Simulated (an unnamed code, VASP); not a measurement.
**WSe2: VASP beside the unnamed code**

One calculation is typed for both programs; each brings its own data sets. How far apart do they land? The structure shown is the end of the unnamed-code relaxation below.

Program: the unnamed code. Level of theory: plane waves, with VASP 6.6.1 beside it; PBEsol with D3(BJ). Results are calculated unless marked as measured.

### 1. The structure

The cell holds 9 atoms: 6 Se and 3 W. Cell: a = 3.234 Å, b = 3.234 Å, c = 32.316 Å, α = 90.0°, β = 90.0°, γ = 120.0°. It derives from WSe2. Vacuum lies along c.

Coordinates:

```cif
data_structure
_symmetry_space_group_name_H-M 'P 1'
_symmetry_Int_Tables_number 1
_cell_length_a 3.2338
_cell_length_b 3.2338
_cell_length_c 32.3163
_cell_angle_alpha 90.000
_cell_angle_beta 90.000
_cell_angle_gamma 120.000
_cell_volume 292.67
loop_
_atom_site_label
_atom_site_type_symbol
_atom_site_fract_x
_atom_site_fract_y
_atom_site_fract_z
_atom_site_occupancy
Se1 Se 0.66667 0.33333 0.74424 1
Se2 Se 0.66667 0.33333 0.64015 1
Se3 Se 0.33333 0.66667 0.55199 1
Se4 Se 0.33333 0.66667 0.44801 1
Se5 Se 0.66667 0.33333 0.35985 1
Se6 Se 0.66667 0.33333 0.25576 1
W7 W 0.33333 0.66667 0.69221 1
W8 W 0.66667 0.33333 0.50000 1
W9 W 0.33333 0.66667 0.30779 1
```

### 2. The unnamed code: relaxation, PBEsol with D3(BJ)

The unnamed code runs on its default PAW (the set named soft_2) files.

This run makes the geometry at which the two programs are then compared.

input.yaml reads:

```yaml
crystal:
  lattice:
    - [3.29, 0.0, 0.0]
    - [-1.645, 2.849223578, 0.0]
    - [0.0, 0.0, 32.31626]
  atoms:
    - { symbol: Se, position: [0.666666667, 0.333333333, 0.752446601] }
    - { symbol: W, position: [0.333333333, 0.666666667, 0.700672974] }
    - { symbol: Se, position: [0.666666667, 0.333333333, 0.648899347] }
    - { symbol: Se, position: [0.333333333, 0.666666667, 0.551773627] }
    - { symbol: W, position: [0.666666667, 0.333333333, 0.5] }
    - { symbol: Se, position: [0.333333333, 0.666666667, 0.448226373] }
    - { symbol: Se, position: [0.666666667, 0.333333333, 0.351100653] }
    - { symbol: W, position: [0.333333333, 0.666666667, 0.299327026] }
    - { symbol: Se, position: [0.666666667, 0.333333333, 0.247553399] }
kpoints:
  mp_grid: { grid: [12, 12, 1] }
scf:
  occupations: { method: fermi_dirac, width: 0.02 }
  n_extra_bands: 8
hamiltonian:
  xc: pbesol
  pseudopotentials: { kind: paw }
  dispersion: d3bj
output:
  forces: true
  write_potential: true
  volumetric_format: []
relax:
  f_tol: 0.01
  max_steps: 40
  cell: { fix: [c, alpha, beta] }
```

The run is started by

```sh
$ dft run input.yaml --threads 4 --pin off --max-ram 8192MiB --backend cpu --events-out ev --progress --plain --runs-dir out
```

Numbers of over 12 decimals in the logs are rounded to 6 here.

Output:

```text
scf.n_extra_bands = 8 over 69 filled bands (N_el = 138.0): the run solves 77 bands
Engine: dft, x86_64-unknown-linux-gnu
Pseudopotentials: kind: paw
Pseudopotential: Se, paw, valence charge 16, recommended cutoff 420 eV (normal), Se.paw
Pseudopotential: W, paw, valence charge 14, recommended cutoff 420 eV (normal), W.paw
Functional definition: PBEsol
  exchange = pbesol_x
  correlation = pbesol_c
Crystal: 9 atoms, lattice volume = 302.931 Å³
Basis set: ecut = 420 eV, 6025 PW (Γ), exchange–correlation on 48×48×450 points (8 copies of the dense FFT grid, shifted against one another)
Bands: 77, of which v1, the nominal top of the filled ones, is band 69 counted from 1 (68 counted from 0)
Symmetry: 12 space group operations
Space group: P-6m2 (ITA 187), of the structure as read, at distance tolerance 6.7e-5 Å
k-points: 19 of 144 (time reversal used)
Non-local potential: Se, projectors of the file, l = 0: 2, l = 1: 2, l = 2: 3, l = 3: 1
Non-local potential: W, projectors of the file, l = 0: 3, l = 1: 2, l = 2: 2, l = 3: 1
PAW form: soft (Blöchl's): semilocal exchange-correlation on the pseudo side does not see the compensation charge
PAW frozen core: Se, regenerated for the run's functional, and the local potential with it (the file was generated under x = pbe(κ = 0.804, μ = 0.219515), c = pbe(β = 0.066725))
PAW frozen core: W, regenerated for the run's functional, and the local potential with it (the file was generated under x = pbe(κ = 0.804, μ = 0.219515), c = pbe(β = 0.066725))
PAW one-centre angular grid: Se, 590 points (default); XC on 64 Gauss nodes
PAW one-centre angular grid: W, 590 points (default); XC on 64 Gauss nodes
Initial density: superposition of atomic densities (neutral atoms: chi_scale 0, normalization atom), corrected by the library's trained network
Initial wavefunctions: pseudopotential atomic-orbital guess
Functional: x = pbesol(κ = 0.804, μ = 0.123457), c = pbesol(β = 0.046)
SCF iter   1: F=—  HF=-63323.705658 eV  |F-HF|=—  |Δ(HF+E_count)|=         —  Δρ=4.07e-3  dr2=8.89e-2  ethr=1.77e-3  ⟨swp⟩=7.8  Hψ=5688  notcnv=0
preconditioner: auto → Resta (q_TF=auto, 2.393 Å⁻¹)  ε∞=5.0  [insulator: Δε(μ)=1.108 eV  Ē_g=7.837 eV  σ=0.020 eV  W_gap=1.00  n_scr=78 (ndim 8)  ℏωp=15.7 eV  f_vac=0.407  D(μ)=0.00/eV (n_scr^D=0)  ε∞_Penn≈5.0  vacuum switching on, ρ_ref=4.5e-3 e/Å³]
SCF iter   2: F=—  HF=-63323.703009 eV  |F-HF|=—  |Δ(HF+E_count)|=   2.65e-3  Δρ=2.23e-3  dr2=1.67e-2  ethr=6.44e-5  ⟨swp⟩=3.0  Hψ=2400  notcnv=0  defer=33
SCF iter   3: F=—  HF=-63323.703986 eV  |F-HF|=—  |Δ(HF+E_count)|=   9.77e-4  Δρ=1.35e-3  dr2=2.73e-3  ethr=1.21e-5  ⟨swp⟩=2.2  Hψ=1939  notcnv=0  defer=33
SCF iter   4: F=—  HF=-63323.705697 eV  |F-HF|=—  |Δ(HF+E_count)|=   1.71e-3  Δρ=3.72e-4  dr2=4.36e-4  ethr=1.98e-6  ⟨swp⟩=2.3  Hψ=2232  notcnv=0  defer=33
SCF iter   5: F=—  HF=-63323.705820 eV  |F-HF|=—  |Δ(HF+E_count)|=   1.22e-4  Δρ=9.02e-5  dr2=6.38e-5  ethr=3.16e-7  ⟨swp⟩=2.3  Hψ=2534  notcnv=0  defer=33
SCF iter   6: F=—  HF=-63323.705619 eV  |F-HF|=—  |Δ(HF+E_count)|=   2.01e-4  Δρ=4.07e-5  dr2=1.20e-5  ethr=4.62e-8  ⟨swp⟩=2.0  Hψ=1856  notcnv=0  defer=33
SCF iter   7: F=—  HF=-63323.705624 eV  |F-HF|=—  |Δ(HF+E_count)|=   5.00e-6  Δρ=1.46e-5  dr2=1.49e-6  ethr=8.68e-9  ⟨swp⟩=2.0  Hψ=1905  notcnv=0  defer=33
SCF iter   8: F=—  HF=-63323.705625 eV  |F-HF|=—  |Δ(HF+E_count)|=   9.40e-7  Δρ=3.83e-6  dr2=1.91e-7  ethr=1.08e-9  ⟨swp⟩=2.0  Hψ=1999  notcnv=0  defer=33
SCF iter   9: F=-63323.705625 eV  HF=-63323.705625 eV  |F-HF|=4.27e-8  |Δ(HF+E_count)|=   8.18e-8  Δρ=2.64e-6  dr2=6.47e-8  ethr=7.25e-11  ⟨swp⟩=10.7  Hψ=10437  notcnv=0
SCF 1 converged in 9 iterations: F = -63323.705625 eV  dr2 = 6.47e-8
  greatest PAW one-centre occupation: 1.000 electrons in one spin orbital (limit 2), on the Se atom at site 3 (counted from 0), in its partial waves of l = 2
relax step   1: F+E_penalty+E_count = -63323.70562458 eV  Δ(F+E_penalty+E_count) = +0.000e0 eV  max|allowed force component| = 2.247e-1 eV/Å  Δτ_max = 0.0000 Å  P = -2.589 GPa  Ω = 302.931 Å³  fix = [c, alpha, beta]  reactions: c -1.997 GPa  (9 SCF iters, dr2 threshold 1.00e-7 eV, accepted)
[...]
relax step   7: F+E_penalty+E_count = -63323.85753041 eV  Δ(F+E_penalty+E_count) = -1.291e-5 eV  max|allowed force component| = 1.878e-3 eV/Å  Δτ_max = 0.0007 Å  P = -0.007 GPa  Ω = 292.666 Å³  energy of the carried Pulay correction = +1.187e-3 eV  fix = [c, alpha, beta]  reactions: c -0.016 GPa  (5 SCF iters, dr2 threshold 1.06e-8 eV, accepted)
[...]
relax step   8: F+E_penalty+E_count = -63323.85632397 eV  Δ(F+E_penalty+E_count) = +1.206e-3 eV  max|allowed force component| = 1.890e-3 eV/Å  Δτ_max = 0.0000 Å  P = -0.006 GPa  Ω = 292.666 Å³  fix = [c, alpha, beta]  reactions: c -0.015 GPa  stress off target by 2.10e-3 GPa on what of the cell is left free  SCF on the basis re-selected at this cell (its energy is not comparable with the rows above)  (7 SCF iters)
basis re-selected at this cell: Δ(F+E_penalty+E_count) = +1.206e-3 eV, ΔP = +0.001 GPa vs the last step (what re-selecting the basis moved, of the pressure what is left beyond the Pulay correction that the steps carried, after the strain that the cell walked since its last selection, with what the two solves' SCF thresholds leave and, on support functions, any second-order correction that the steps lacked; it is no m [...]
SCF converged after 7 iterations
Free energy (F): -63323.856324 eV
Harris-Foulkes:  -63323.856324 eV  (|F-HF|=1.02e-10)
Internal energy: -63323.856324 eV  (E = F + TS)
E sigma→0 (E₀):  -63323.856324 eV
Fermi energy:    6.657936 eV
--- Per-component energies (eV) ---
  E_band       = -3464.439195
  E_kinetic    = 2076.184743
  E_local      = -209164.630894  (includes V_loc(G=0)·N_el)
  E_nonlocal   = -3543.062011
  E_hartree    = 103778.757854
  E_xc         = -1422.126846
  E_vxc        = -1312.994612  (∫ρ·V_xc dr)
  E_paw        = -36516.896199  (= ΣΔE_a)
  E_vpaw       = 922.551615  (= ΣTr[D̂ρ^β])
  E_aug_tail   = -0.003846  (compensation charges beyond the density's cutoff)
  E_ewald      = 81464.914289
  E_disp       = -3.709494  (pairwise vdW)
  E_core_change = 6.716079  (= ΣΔE_core)
  E_smearing   = -0.000000  (= −TS)
  E_closure    = -0.000000  (closes the sum)
  Σ components = -63323.856324   (vs F -63323.856324, Δ=0.00e0)
--- Forces (eV/Å), atoms counted from 1 ---
  atom   1  Se     0.00000000    -0.00000000     0.00076892
  atom   2  W      0.00000000     0.00000000    -0.00188988
  atom   3  Se     0.00000000     0.00000000     0.00116414
  atom   4  Se     0.00000000     0.00000000     0.00008885
  atom   5  W      0.00000000     0.00000000     0.00000000
  atom   6  Se     0.00000000     0.00000000    -0.00008885
  atom   7  Se     0.00000000     0.00000000    -0.00116414
  atom   8  W      0.00000000     0.00000000     0.00188988
  atom   9  Se     0.00000000    -0.00000000    -0.00076892
  max |Σ_I F_I| component: 9.25e-18 eV/Å
--- Stress (GPa, compression-positive) ---
       -0.002102      -0.000000       0.000000
        0.000000      -0.002102       0.000000
        0.000000       0.000000      -0.014576
  P = ⅓ Tr σ = -0.0063 GPa (-0.063 kbar)
--- Band table (eV; the first three rows and the last of 19) ---
  k-point 0: bands = [... 65 lower, 4.7956, 5.0629, 5.9447, 6.2117, 8.9339, 8.9339, 8.9424, 8.9424, ... 4 higher]
  k-point 1: bands = [... 65 lower, 4.9114, 5.0999, 5.8538, 6.0202, 8.7140, 8.7371, 8.7629, 8.7645, ... 4 higher]
  k-point 2: bands = [... 65 lower, 4.8340, 5.0563, 5.4187, 5.4541, 7.9311, 8.1142, 8.3627, 8.5012, ... 4 higher]
  k-point 18: bands = [... 65 lower, 3.5746, 5.6768, 5.8264, 5.9762, 7.6927, 7.7088, 7.7092, 7.9474, ... 4 higher]
--- Relaxed structure (7 steps of the walk, 6 accepted, 1 SCFs on fresh bases) ---
  F+E_penalty+E_count = -63323.85632397 eV   max|allowed force component| = 1.890e-3 eV/Å   (the final SCF, on the basis selected at the relaxed cell)
  cell:  # Å, volume = 292.6661 Å³
    - [3.233779, -6.2417456836275885e-18, 0.0]
    - [-1.616890, 2.800535, 0.0]
    - [0.0, 0.0, 32.31626]
  atoms:
    - { symbol: Se, position: [0.666667, 0.333333, 0.744239] }
    - { symbol: W, position: [0.333333, 0.666667, 0.692208] }
    - { symbol: Se, position: [0.666667, 0.333333, 0.640152] }
    - { symbol: Se, position: [0.333333, 0.666667, 0.551987] }
    - { symbol: W, position: [0.666667, 0.333333, 0.500000] }
    - { symbol: Se, position: [0.333333, 0.666667, 0.448013] }
    - { symbol: Se, position: [0.666667, 0.333333, 0.359848] }
    - { symbol: W, position: [0.333333, 0.666667, 0.307792] }
    - { symbol: Se, position: [0.666667, 0.333333, 0.255761] }
```

The job ended after 2.8 min (4 threads of Intel Xeon at 2.50GHz (Skylake/Cascade Lake), shared host; peak memory 1 GiB).

In the SCF lines HF is the Harris–Foulkes energy and dr2 the Hartree energy of the density residual, in eV; the loop may stop once dr2 is under the threshold and the program's other checks hold. Hψ counts applications of the Hamiltonian.

### 3. VASP: single point, PBEsol with D3(BJ)

The same cell, functional, mesh and smearing now go to VASP, with its own data sets.

Lines of VASP's logs that name or quote its potential files are left out.

INCAR reads:

```
SYSTEM = WSe2
PREC = Accurate
ENCUT = 600
EDIFF = 1E-06
NELM = 120
ISMEAR = -1
SIGMA = 0.02
LREAL = .FALSE.
ALGO = Normal
GGA = PS
IVDW = 12
NBANDS = 36
LASPH = .TRUE.
LORBIT = 11
LWAVE = .FALSE.
LCHARG = .FALSE.
ISIF = 2
GGA_COMPAT = .FALSE.
EFERMI = MIDGAP
KPAR = 2
```

POSCAR reads:

```
WSe2
1.0
    3.2337793527      0.0000000000      0.0000000000
   -1.6168896763      2.8005350696      0.0000000000
    0.0000000000      0.0000000000     32.3162600000
Se W
6 3
Direct
    0.6666666667      0.3333333333      0.7442389962
    0.6666666667      0.3333333333      0.6401524481
    0.3333333333      0.6666666667      0.5519874769
    0.3333333333      0.6666666667      0.4480125231
    0.6666666667      0.3333333333      0.3598475519
    0.6666666667      0.3333333333      0.2557610038
    0.3333333333      0.6666666667      0.6922082867
    0.6666666667      0.3333333333      0.5000000000
    0.3333333333      0.6666666667      0.3077917133
```

KPOINTS reads:

```
Automatic mesh
0
Gamma
12 12 1
0 0 0
```

Potentials, in the order of the species: Se and W (PBE family, release 64).

The run is started by

```sh
$ mpirun -np 2 vasp_std
```

Output:

```text
[banner, memory and clock lines left out]
running    2 mpi-ranks, on    1 nodes
 distrk:  each k-point on    1 cores,    2 groups
 distr:  one band on    1 cores,    1 groups

 POSCAR found type information on POSCAR SeW
 POSCAR found :  2 types and       9 ions
|                                                                             |
|               ----> ADVICE to this user running VASP <----                  |
|                                                                             |
|     You enforced a specific xc type in the INCAR file but a different       |
|     [... a line on the potential file left out ...]
|     I HOPE YOU KNOW WHAT YOU ARE DOING!                                     |
|                                                                             |

 LDA part: xc-table for (Slater+PW92), standard interpolation
 POSCAR, INCAR and KPOINTS ok, starting setup
 FFT: planning ... GRIDC
 FFT: planning ... GRID_SOFT
 FFT: planning ... GRID
 WAVECAR not read
 entering main loop
       N       E                     dE             d eps       ncg     rms          rms(c)
DAV:   1     0.382376665489E+03    0.38238E+03   -0.23060E+04  1368   0.138E+03
DAV:   2    -0.298030688116E+02   -0.41218E+03   -0.39639E+03  1896   0.269E+02
DAV:   3    -0.712862581893E+02   -0.41483E+02   -0.40906E+02  1648   0.867E+01
DAV:   4    -0.727611898637E+02   -0.14749E+01   -0.14614E+01  1896   0.170E+01
DAV:   5    -0.728087769167E+02   -0.47587E-01   -0.47460E-01  1996   0.280E+00    0.412E+01
DAV:   6    -0.705459760994E+02    0.22628E+01   -0.93256E+00  1988   0.124E+01    0.169E+01
DAV:   7    -0.701702589365E+02    0.37572E+00   -0.59328E+00  1908   0.103E+01    0.919E+00
DAV:   8    -0.698835778715E+02    0.28668E+00   -0.89506E-01  1940   0.496E+00    0.962E-01
DAV:   9    -0.698795661240E+02    0.40117E-02   -0.12393E-01  1984   0.148E+00    0.446E-01
DAV:  10    -0.698769779524E+02    0.25882E-02   -0.15324E-02  1916   0.607E-01    0.332E-01
DAV:  11    -0.698767025800E+02    0.27537E-03   -0.19155E-03  1760   0.197E-01    0.142E-01
DAV:  12    -0.698766947100E+02    0.78700E-05   -0.38009E-04  1828   0.957E-02    0.839E-02
DAV:  13    -0.698766992715E+02   -0.45615E-05   -0.45032E-04  1792   0.828E-02    0.199E-02
DAV:  14    -0.698767868132E+02   -0.87542E-04   -0.56539E-05  1732   0.358E-02    0.282E-02
[...]
DAV:  18    -0.698771769634E+02   -0.17329E-04   -0.12584E-06  1228   0.435E-03    0.171E-03
DAV:  19    -0.698771878366E+02   -0.10873E-04   -0.12665E-06  1264   0.336E-03    0.314E-03
DAV:  20    -0.698771902679E+02   -0.24313E-05   -0.12369E-07  1024   0.137E-03    0.148E-03
DAV:  21    -0.698771964802E+02   -0.62123E-05   -0.64271E-07  1188   0.195E-03    0.354E-04
DAV:  22    -0.698772003574E+02   -0.38772E-05   -0.10104E-07   996   0.107E-03    0.123E-03
DAV:  23    -0.698772039134E+02   -0.35560E-05   -0.87560E-08  1008   0.784E-04    0.528E-04
DAV:  24    -0.698772068590E+02   -0.29456E-05   -0.13114E-07  1068   0.951E-04    0.322E-04
DAV:  25    -0.698772074637E+02   -0.60470E-06   -0.22244E-08   896   0.486E-04
   1 F= -.73586005E+02 E0= -.73586005E+02  d E =-.387362E-11
```

(Continued in part 2 of 2.)

[Lines on the potential files, build, host, timing and source positions are cut from VASP's logs without a mark.]

[Logs are printed without paths, hosts, clocks, repeated set-up lines and the standing remarks that a program may print on its own settings, such as how far it seeks lower states.]

[Hosts, paths, dates, database ids (printed as entryN), source tags and the programs' standing remarks are cut or masked in the printed files.]

[VASP runs that did not converge can be left out without a line of their own.]
